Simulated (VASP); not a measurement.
# Ta2O5 (Pmmm) in VASP: single point with PBEsol

Aim: the single point of Ta2O5 with PBEsol.

Everything below comes from runs of VASP 6.6.1. Logs are shortened: lines on timing, memory, paths and dates and some standing lists are left out, and cuts for length are marked.

## Step 1: The cell of the first run

It takes space group Pmmm (No. 47, orthorhombic). Conventional cell: a = 3.670 Å, b = 3.859 Å, c = 6.433 Å, α = 90.00°, β = 90.00°, γ = 90.00°. Within 2.6 Å of Ta (site symmetry mmm) lie 6 O at 1.93 to 2.17 Å. Within 2.4 Å of Ta (site symmetry mmm) lie 6 O at 1.84 to 2.06 Å. Within 3.0 Å of O (site symmetry mm2) lie 3 Ta at 2.06 to 2.17 Å and 9 O at 2.31 to 2.90 Å. O (site symmetry mmm) has 2 Ta at 1.93 Å within 2.6 Å. O (site symmetry mmm) has 2 Ta at 1.84 Å within 2.4 Å. Within 2.7 Å of O (site symmetry mmm) lie 2 Ta at 1.93 Å and 4 O at 2.66 Å.

## Step 2: Single point, PBEsol

POSCAR reads:

```
Ta2O5
1.0
    3.6700253216      0.0000000000      0.0000000000
    0.0000000000      3.8590293310      0.0000000000
    0.0000000000      0.0000000000      6.4332389275
Ta O
2 5
Direct
    0.5000000000      0.0000000000      0.5000000000
    0.0000000000      0.0000000000      0.0000000000
    0.0000000000      0.0000000000      0.3207405702
    0.0000000000      0.0000000000      0.6792594298
    0.5000000000      0.5000000000      0.5000000000
    0.5000000000      0.0000000000      0.0000000000
    0.0000000000      0.5000000000      0.0000000000
```

INCAR.step1 reads:

```
SYSTEM = Ta2O5
PREC = Accurate ; ENCUT = 520
EDIFF = 1E-6 ; ISMEAR = 0
SIGMA = 0.02 ; LREAL = .FALSE.
LASPH = .TRUE. ; NELM = 100
ALGO = Normal ; ISIF = 2
LWAVE = .FALSE. ; LCHARG = .TRUE.
LMAXMIX = 4 ; GGA = PS
NBANDS = 35
```

KPOINTS.step1 reads:

```
regular mesh
0
G
  10 10 6
  0 0 0
```

INCAR.step2 reads:

```
SYSTEM = Ta2O5
PREC = Accurate ; ENCUT = 520
EDIFF = 1E-6 ; ISMEAR = -5
SIGMA = 0.02 ; LREAL = .FALSE.
LASPH = .TRUE. ; NELM = 100
ALGO = Normal ; ISIF = 2
LWAVE = .FALSE. ; LCHARG = .FALSE.
LMAXMIX = 4 ; GGA = PS
LORBIT = 11 ; NEDOS = 2001
ICHARG = 11
```

KPOINTS.step2 reads:

```
regular mesh
0
G
  15 15 9
  0 0 0
```

Potentials or basis: VASP PAW PBE potentials, release 64 (Ta_pv, O).

Command:

```bash
$ cat potpaw_PBE.64/Ta_pv/POTCAR potpaw_PBE.64/O/POTCAR > POTCAR
$ cp INCAR.step1 INCAR
$ cp KPOINTS.step1 KPOINTS
$ mpirun -np 1 vasp_std > vasp.out
$ cp INCAR.step2 INCAR
$ cp KPOINTS.step2 KPOINTS
$ mpirun -np 1 vasp_std > vasp.out
```

OUTCAR:

```text
SYSTEM = Ta2O5
   PREC = Accurate
   ENCUT = 520
   EDIFF = 1E-6
   ISMEAR = -5
   LREAL = .FALSE.
   LASPH = .TRUE.
   NELM = 100
   ISIF = 2
   GGA = PS
   LORBIT = 11
   ICHARG = 11

 ion  position               nearest neighbor table
   1  0.500  0.000  0.500-   5 1.93   5 1.93   3 2.17   4 2.17   3 2.17   4 2.17
   2  0.000  0.000  0.000-   6 1.84   6 1.84   7 1.93   7 1.93   3 2.06   4 2.06
   3  0.000  0.000  0.321-   2 2.06   1 2.17   1 2.17
   4  0.000  0.000  0.679-   2 2.06   1 2.17   1 2.17
   5  0.500  0.500  0.500-   1 1.93   1 1.93
   6  0.500  0.000  0.000-   2 1.84   2 1.84
   7  0.000  0.500  0.000-   2 1.93   2 1.93

  LATTYP: Found a simple orthorhombic cell.
 ALAT       =     3.6700253216
 B/A-ratio  =     1.0514993748
 C/A-ratio  =     1.7529140438

  Lattice vectors:

 A1 = (   3.6700253216,   0.0000000000,   0.0000000000)
 A2 = (   0.0000000000,   3.8590293310,   0.0000000000)
 A3 = (   0.0000000000,   0.0000000000,   6.4332389275)

Analysis of symmetry for initial positions (statically):
=====================================================================
 Subroutine PRICEL returns:
 Original cell was already a primitive cell.

 Routine SETGRP: Setting up the symmetry group for a
 simple orthorhombic supercell.

 Subroutine GETGRP returns: Found  8 space group operations
 (whereof  8 operations were pure point group operations)
 out of a pool of  8 trial point group operations.

The static configuration has the point symmetry D_2h.

Analysis of symmetry for dynamics (positions and initial velocities):
=====================================================================
 Subroutine PRICEL returns:
 Original cell was already a primitive cell.

 Routine SETGRP: Setting up the symmetry group for a
 simple orthorhombic supercell.

 Subroutine GETGRP returns: Found  8 space group operations
 (whereof  8 operations were pure point group operations)
 out of a pool of  8 trial point group operations.

The dynamic configuration has the point symmetry D_2h.

 Subroutine INISYM returns: Found  8 space group operations
 (whereof  8 operations are pure point group operations),
 and found     1 'primitive' translations

----------------------------------------------------------------------------------------

[... 118 lines left out ...]
   EFERMI =   0.00;   METHOD = LEGACY
   ISMEAR =    -5;   SIGMA  =   0.02  broadening in eV -4-tet -1-fermi 0-gaus
   EFERMI_NEDOS =   21; number of points for ismear=-14 and -15
   IALGO  =     38    algorithm
   IMIX   =      4    mixing-type and parameters
     AMIX     =   0.40;   BMIX     =  1.00
     AMIX_MAG =   1.60;   BMIX_MAG =  1.00
  volume/ion in A,a.u.               =      13.02        87.84
  Fermi-wavevector in a.u.,A,eV,Ry     =   1.357950  2.566153 25.089514  1.844027
  Thomas-Fermi vector in A             =   2.484825
   LORBIT       =     11    0 simple, 1 ext, 2 COOP (PROOUT), +10 PAW based schemes
   GGA     = PS    functional components
   LHFCALC =     F    Hartree Fock is set to
   AEXX    =    0.0000 exact exchange contribution
   IVDW    =     0    specifies the selected vdW correction
   LEPSILON=     F    determine dielectric tensor
   LRPA    =     F    only Hartree local field effects (RPA)
 non-spin polarized calculation
 Fermi weights with tetrahedron method with Bloechl corrections
  energy-cutoff  :      520.00
  volume of cell :       91.11
 maximum number of plane-waves:      2477
 NGX is ok and might be reduce to    28

 number of electron      52.0000004 magnetization

 Free energy of the ion-electron system (eV)
  ---------------------------------------------------
  ext. energy  EPLUGINS =         0.00000000
  ---------------------------------------------------
  free energy    TOTEN  =       -68.87613210 eV

  energy without entropy =      -68.87613210  energy(sigma->0) =      -68.87613210

 E-fermi :   2.2820     XC(G=0): -10.6691

 val. band max:        2.2807634405   @ k =   0.4667   0.4667   0.4444
 cond. band min:       2.5764274507   @ k =   0.4667   0.0000   0.0000
 fundamental gap:      0.2956640101
 Fermi energy:         2.2820066165

 k-point     1 :       0.0000    0.0000    0.0000
  band No.  band energies     occupation
      1     -34.3830      2.00000
      2     -34.0919      2.00000
      3     -33.9775      2.00000
      4     -32.1847      2.00000
      5     -32.0449      2.00000
      6     -31.8104      2.00000
[... 805 lines left out ...]
     30       5.6955      0.00000
     31       6.0298      0.00000

 [... further k-points ...]

------------------------ aborting loop because EDIFF is reached ----------------------------------------

  FORCE on cell =-STRESS in cart. coord.  units (eV):
  Direction    XX          YY          ZZ          XY          YZ          ZX
  --------------------------------------------------------------------------------------
  -------------------------------------------------------------------------------------
  Total        0.6824889      0.7195908      0.1572847      0.0000000      0.0000000      0.0000000
  in kB       12.0013293     12.6537528      2.7657965      0.0000000      0.0000000      0.0000000
  external PRESSURE =       9.1402929 kB  Pullay stress =       0.0000000 kB

 VOLUME and BASIS-vectors are now :
 -----------------------------------------------------------------------------
  energy-cutoff  :      520.00
  volume of cell :       91.11
      direct lattice vectors                 reciprocal lattice vectors
     3.670025322  0.000000000  0.000000000     0.272477684  0.000000000  0.000000000
     0.000000000  3.859029331  0.000000000     0.000000000  0.259132521  0.000000000
     0.000000000  0.000000000  6.433238927     0.000000000  0.000000000  0.155442696

 POSITION                                       TOTAL-FORCE (eV/Angst)
 -----------------------------------------------------------------------------------
      1.83501      0.00000      3.21662         0.000000      0.000000      0.000000
      0.00000      0.00000      0.00000         0.000000      0.000000      0.000000
      0.00000      0.00000      2.06340        -0.000000      0.000000      0.009165
      0.00000      0.00000      4.36984         0.000000      0.000000     -0.009165
      1.83501      1.92951      3.21662         0.000000      0.000000      0.000000
      1.83501      0.00000      0.00000         0.000000      0.000000      0.000000
      0.00000      1.92951      0.00000         0.000000      0.000000      0.000000
 -----------------------------------------------------------------------------------
    total drift:                                0.000000     -0.000000      0.000000

  FREE ENERGIE OF THE ION-ELECTRON SYSTEM (eV)
  ---------------------------------------------------
  free  energy   TOTEN  =       -68.8761321044 eV

  energy  without entropy=      -68.8761321044  energy(sigma->0) =      -68.87613210

 total charge

# of ion       s       p       d       tot
------------------------------------------
    1        0.303   6.272   1.905   8.481
    2        0.387   6.451   2.220   9.058
    3        1.554   3.467   0.000   5.021
    4        1.554   3.467   0.000   5.021
    5        1.570   3.485   0.000   5.055
    6        1.585   3.595   0.000   5.180
    7        1.567   3.517   0.000   5.085
--------------------------------------------------
tot          8.519  30.255   4.125  42.899
```

OUTCAR.step1:

```text
SYSTEM = Ta2O5
   PREC = Accurate
   ENCUT = 520
   EDIFF = 1E-6
   ISMEAR = 0
   LREAL = .FALSE.
[... 1156 lines left out ...]
      1.83501      1.92951      3.21662         0.000000      0.000000      0.000000
      1.83501      0.00000      0.00000         0.000000      0.000000      0.000000
      0.00000      1.92951      0.00000         0.000000      0.000000      0.000000
 -----------------------------------------------------------------------------------
    total drift:                                0.000000      0.000000      0.000000

  FREE ENERGIE OF THE ION-ELECTRON SYSTEM (eV)
  ---------------------------------------------------
  free  energy   TOTEN  =       -68.8760687111 eV

  energy  without entropy=      -68.8760687111  energy(sigma->0) =      -68.87606871
```

Run time: 16 min. Hardware: 1 thread of Oxide Virtual Turin-like, shared host; peak memory 0.68 GiB.

Results:

```
Valence electrons inside the program's atomic spheres : Ta 8.48, 9.06; O 5.02, 5.05, 5.18, 5.08 (each value once)
```

Levels at points of the mesh, in eV from the valence-band top:
| k point | band 23 | band 24 | band 25 | band 26 | band 27 | band 28 | band 29 | band 30 |
| --- | --- | --- | --- | --- | --- | --- | --- | --- |
| (0.00, 0.00, 0.00) | -1.67 | -1.02 | -0.85 | -0.70 | 0.38 | 0.84 | 1.22 | 2.04 |

Caveat: the PAW data sets were made with another functional, which shifts forces and pressure a little; spin-orbit coupling is left out, which moves the levels of the heavy elements.
